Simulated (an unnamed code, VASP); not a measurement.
# Cu2O: VASP beside the unnamed code, part 3 of 3

Aim: how closely do two programs agree when they are given the same cell, functional and k mesh? Of the first pair: The cell is taken from a series of runs on this material, whose earlier steps may have relaxed, scaled, displaced or heated it; both programs get it as it stands.

VASP 6.6.1 and the unnamed code.

So far. Step 6 (VASP: single point, PBEsol, pair 2): The run ends at a pressure of 5.94 GPa.

### Step 8. The unnamed code: relaxation, PBEsol

Level of this step: the unnamed code beside VASP: Kohn-Sham DFT, plane waves, PBEsol (unnamed code).

This run makes the geometry at which the two programs are then compared. The cell compared in this pair holds 68.61 Å³, against 72.66 Å³ for the pair before.

The structure compared here is the end of the unnamed-code relaxation.

Contents of input.yaml:

```yaml
crystal:
  lattice:
    - [4.2221931369, 0.0, 0.0]
    - [0.0, 4.2221931369, 0.0]
    - [0.0, 0.0, 4.2221931369]
  atoms:
    - { symbol: Cu, position: [0.25, 0.25, 0.25] }
    - { symbol: Cu, position: [0.25, 0.75, 0.75] }
    - { symbol: Cu, position: [0.75, 0.75, 0.25] }
    - { symbol: Cu, position: [0.75, 0.25, 0.75] }
    - { symbol: O, position: [0.0, 0.0, 0.0] }
    - { symbol: O, position: [0.5, 0.5, 0.5] }
kpoints:
  mp_grid: { grid: [7, 7, 7] }
scf:
  occupations: { method: fermi_dirac, width: 0.02 }
hamiltonian:
  xc: pbesol
  pseudopotentials: { kind: paw, paw: { folder: soft_1 }, xc_functional: pbe }
basis:
  ecutwfc: 600
output:
  forces: true
  stress: true
relax:
  f_tol: 0.005
  max_steps: 70
  cell: { stress_tol: 0.02, p_target: 15 }
```

Launch:

```bash
$ dft run input.yaml --threads 4 --pin off --max-ram 10240MiB --backend cpu --events-out ev --progress --plain --runs-dir out
```

Numbers of over 12 decimals in the logs are rounded to 6 here.

Output:

```text
[...]
Crystal: 6 atoms, lattice volume = 75.269 Å³
Basis set: ecut = 600 eV, 2517 PW (Γ), exchange–correlation on 72×72×72 points (8 copies of the dense FFT grid, shifted against one another)
Bands: 53, of which v1, the nominal top of the filled ones, is band 44 counted from 1 (43 counted from 0)
Symmetry: 48 space group operations
[...]
k-points: 20 of 343
[...]
cell:  # Å, volume = 68.6143 Å³
    - [4.093910, 0, 0.0]
    - [0, 4.093910, 0]
    - [0.0, 0, 4.093910]
  atoms:
    - { symbol: Cu, position: [0.25, 0.25, 0.25] }
    - { symbol: Cu, position: [0.25, 0.750000, 0.750000] }
    - { symbol: Cu, position: [0.750000, 0.750000, 0.25] }
    - { symbol: Cu, position: [0.750000, 0.25, 0.750000] }
    - { symbol: O, position: [0, 0, 0] }
    - { symbol: O, position: [0.5, 0.5, 0.5] }
[key lines of the parts left out:]
SCF converged after 7 iterations
Free energy (F): -27473.708998 eV
Fermi energy:    13.094907 eV
P = ⅓ Tr σ = 15.0034 GPa (150.034 kbar)
```

Together with a second run for the bands (not shown), it took 24 s on 4 threads of Arm Neoverse N1, shared host.

### Step 9. VASP: single point, PBEsol, pair 3

The same cell, functional, mesh and smearing now go to VASP, with its own data sets.

Contents of INCAR:

```
SYSTEM = Cu2O
PREC = Accurate
ENCUT = 600
EDIFF = 1E-06
NELM = 120
ISMEAR = -1
SIGMA = 0.02
LREAL = .FALSE.
ALGO = Normal
GGA = PS
NBANDS = 34
LASPH = .TRUE.
LORBIT = 11
LWAVE = .FALSE.
LCHARG = .FALSE.
ISIF = 2
GGA_COMPAT = .FALSE.
EFERMI = MIDGAP
KPAR = 2
```

Contents of POSCAR:

```
Cu2O
1.0
    4.0939098040      0.0000000000      0.0000000000
    0.0000000000      4.0939098040      0.0000000000
    0.0000000000      0.0000000000      4.0939098040
Cu O
4 2
Direct
    0.2500000000      0.2500000000      0.2500000000
    0.2500000000      0.7500000000      0.7500000000
    0.7500000000      0.7500000000      0.2500000000
    0.7500000000      0.2500000000      0.7500000000
    0.0000000000      0.0000000000      0.0000000000
    0.5000000000      0.5000000000      0.5000000000
```

Contents of KPOINTS:

```
Automatic mesh
0
Gamma
7 7 7
0 0 0
```

Potentials, in the order of the species: Cu and O (PBE family, release 64).

Launch:

```bash
$ mpirun -np 2 vasp_std
```

Output:

```text
[... set-up lines as in an earlier step ...]
 entering main loop
       N       E                     dE             d eps       ncg     rms          rms(c)
DAV:   1     0.568261878158E+03    0.56826E+03   -0.28088E+04  1360   0.302E+03
DAV:   2     0.664519145801E+02   -0.50181E+03   -0.48581E+03  1366   0.521E+02
DAV:   3    -0.298940127572E+02   -0.96346E+02   -0.93001E+02  1876   0.249E+02
DAV:   4    -0.361896321290E+02   -0.62956E+01   -0.61975E+01  2072   0.712E+01
[...]
DAV:  13    -0.296314818519E+02   -0.44852E-05   -0.17516E-04  1816   0.188E-01    0.135E-02
DAV:  14    -0.296314791101E+02    0.27418E-05   -0.18572E-05  1716   0.943E-02    0.369E-03
DAV:  15    -0.296314789315E+02    0.17854E-06   -0.65641E-07   812   0.154E-02
   1 F= -.29631479E+02 E0= -.29631479E+02  d E =-.116902E-09
```

From OUTCAR (step 9):

```text
  Total        6.9576695      6.9576695      6.9576695      0.0000000      0.0000000     -0.0000000
  in kB      162.4649078    162.4649078    162.4649078      0.0000000      0.0000000     -0.0000000
  external PRESSURE =     162.4649078 kB  Pullay stress =       0.0000000 kB

 POSITION                                       TOTAL-FORCE (eV/Angst)
 -----------------------------------------------------------------------------------
      1.02348      1.02348      1.02348        -0.000000      0.000000     -0.000000
      1.02348      3.07043      3.07043         0.000000     -0.000000     -0.000000
      3.07043      3.07043      1.02348         0.000000      0.000000     -0.000000
      3.07043      1.02348      3.07043        -0.000000     -0.000000      0.000000
      0.00000      0.00000      0.00000        -0.000000      0.000000      0.000000
      2.04695      2.04695      2.04695        -0.000000      0.000000      0.000000
 -----------------------------------------------------------------------------------
    total drift:                                0.000000      0.000000      0.000000

  FREE ENERGIE OF THE ION-ELECTRON SYSTEM (eV)
  ---------------------------------------------------
  free  energy   TOTEN  =       -29.6314789315 eV

  energy  without entropy=      -29.6314789314  energy(sigma->0) =      -29.63147893

[... 1 part as in an earlier step ...]

[... 2 further parts left out ...]
[key lines of the parts left out:]
E-fermi :   6.4097
```

The run ends at a pressure of 16.25 GPa.

### Step 10. Comparison

What differs besides the data sets and the points named for the pairs above, as far as they apply: the data sets hold 88 valence electrons in the unnamed code (on its PAW soft_1 files) and 56 in VASP. Total energies have different zeros and are not compared.

The two programs side by side:

```csv
quantity,unnamed code,VASP,difference
pressure (GPa),15.00,16.25,-1.24
gap on the k mesh (eV),0.706,0.741,-0.035
```

A gap on the mesh is an upper bound, since the band edges may lie between its points.

### Step 11. What came out

| Quantity | Value |
| --- | --- |
| difference in volume (relaxation of cell and atoms, PBEsol) | -0.64 % |
| difference in gap on the k mesh (single point, PBEsol, pair 2) | -0.011 eV |
| difference in pressure (single point, PBEsol, pair 2) | -0.95 GPa |
| difference in pressure (single point, PBEsol, pair 3) | -1.2 GPa |

In words: The difference in pressure is -1.2 GPa (single point, PBEsol, pair 3), beyond the 1 GPa picked in this series as the mark of a large difference. The data sets hold unlike numbers of valence electrons (88 in the unnamed code and 56 in VASP), so part of the differences may come from the potentials. What causes the difference of the single point, PBEsol, pair 3 pair stays open here. 4 further pairs of this series are not shown here. Such differences can come from data sets, numerical settings and the points named under the comparisons, not from the functional's error against experiment.

[Lines on the potential files, build, host, timing and source positions are cut from VASP's logs without a mark.]

[Logs are printed without paths, hosts, clocks, repeated set-up lines and the standing remarks that a program may print on its own settings, such as how far it seeks lower states.]

[Hosts, paths, dates, database ids (printed as entryN), source tags and the programs' standing remarks are cut or masked in the printed files.]

[VASP runs that did not converge can be left out without a line of their own.]
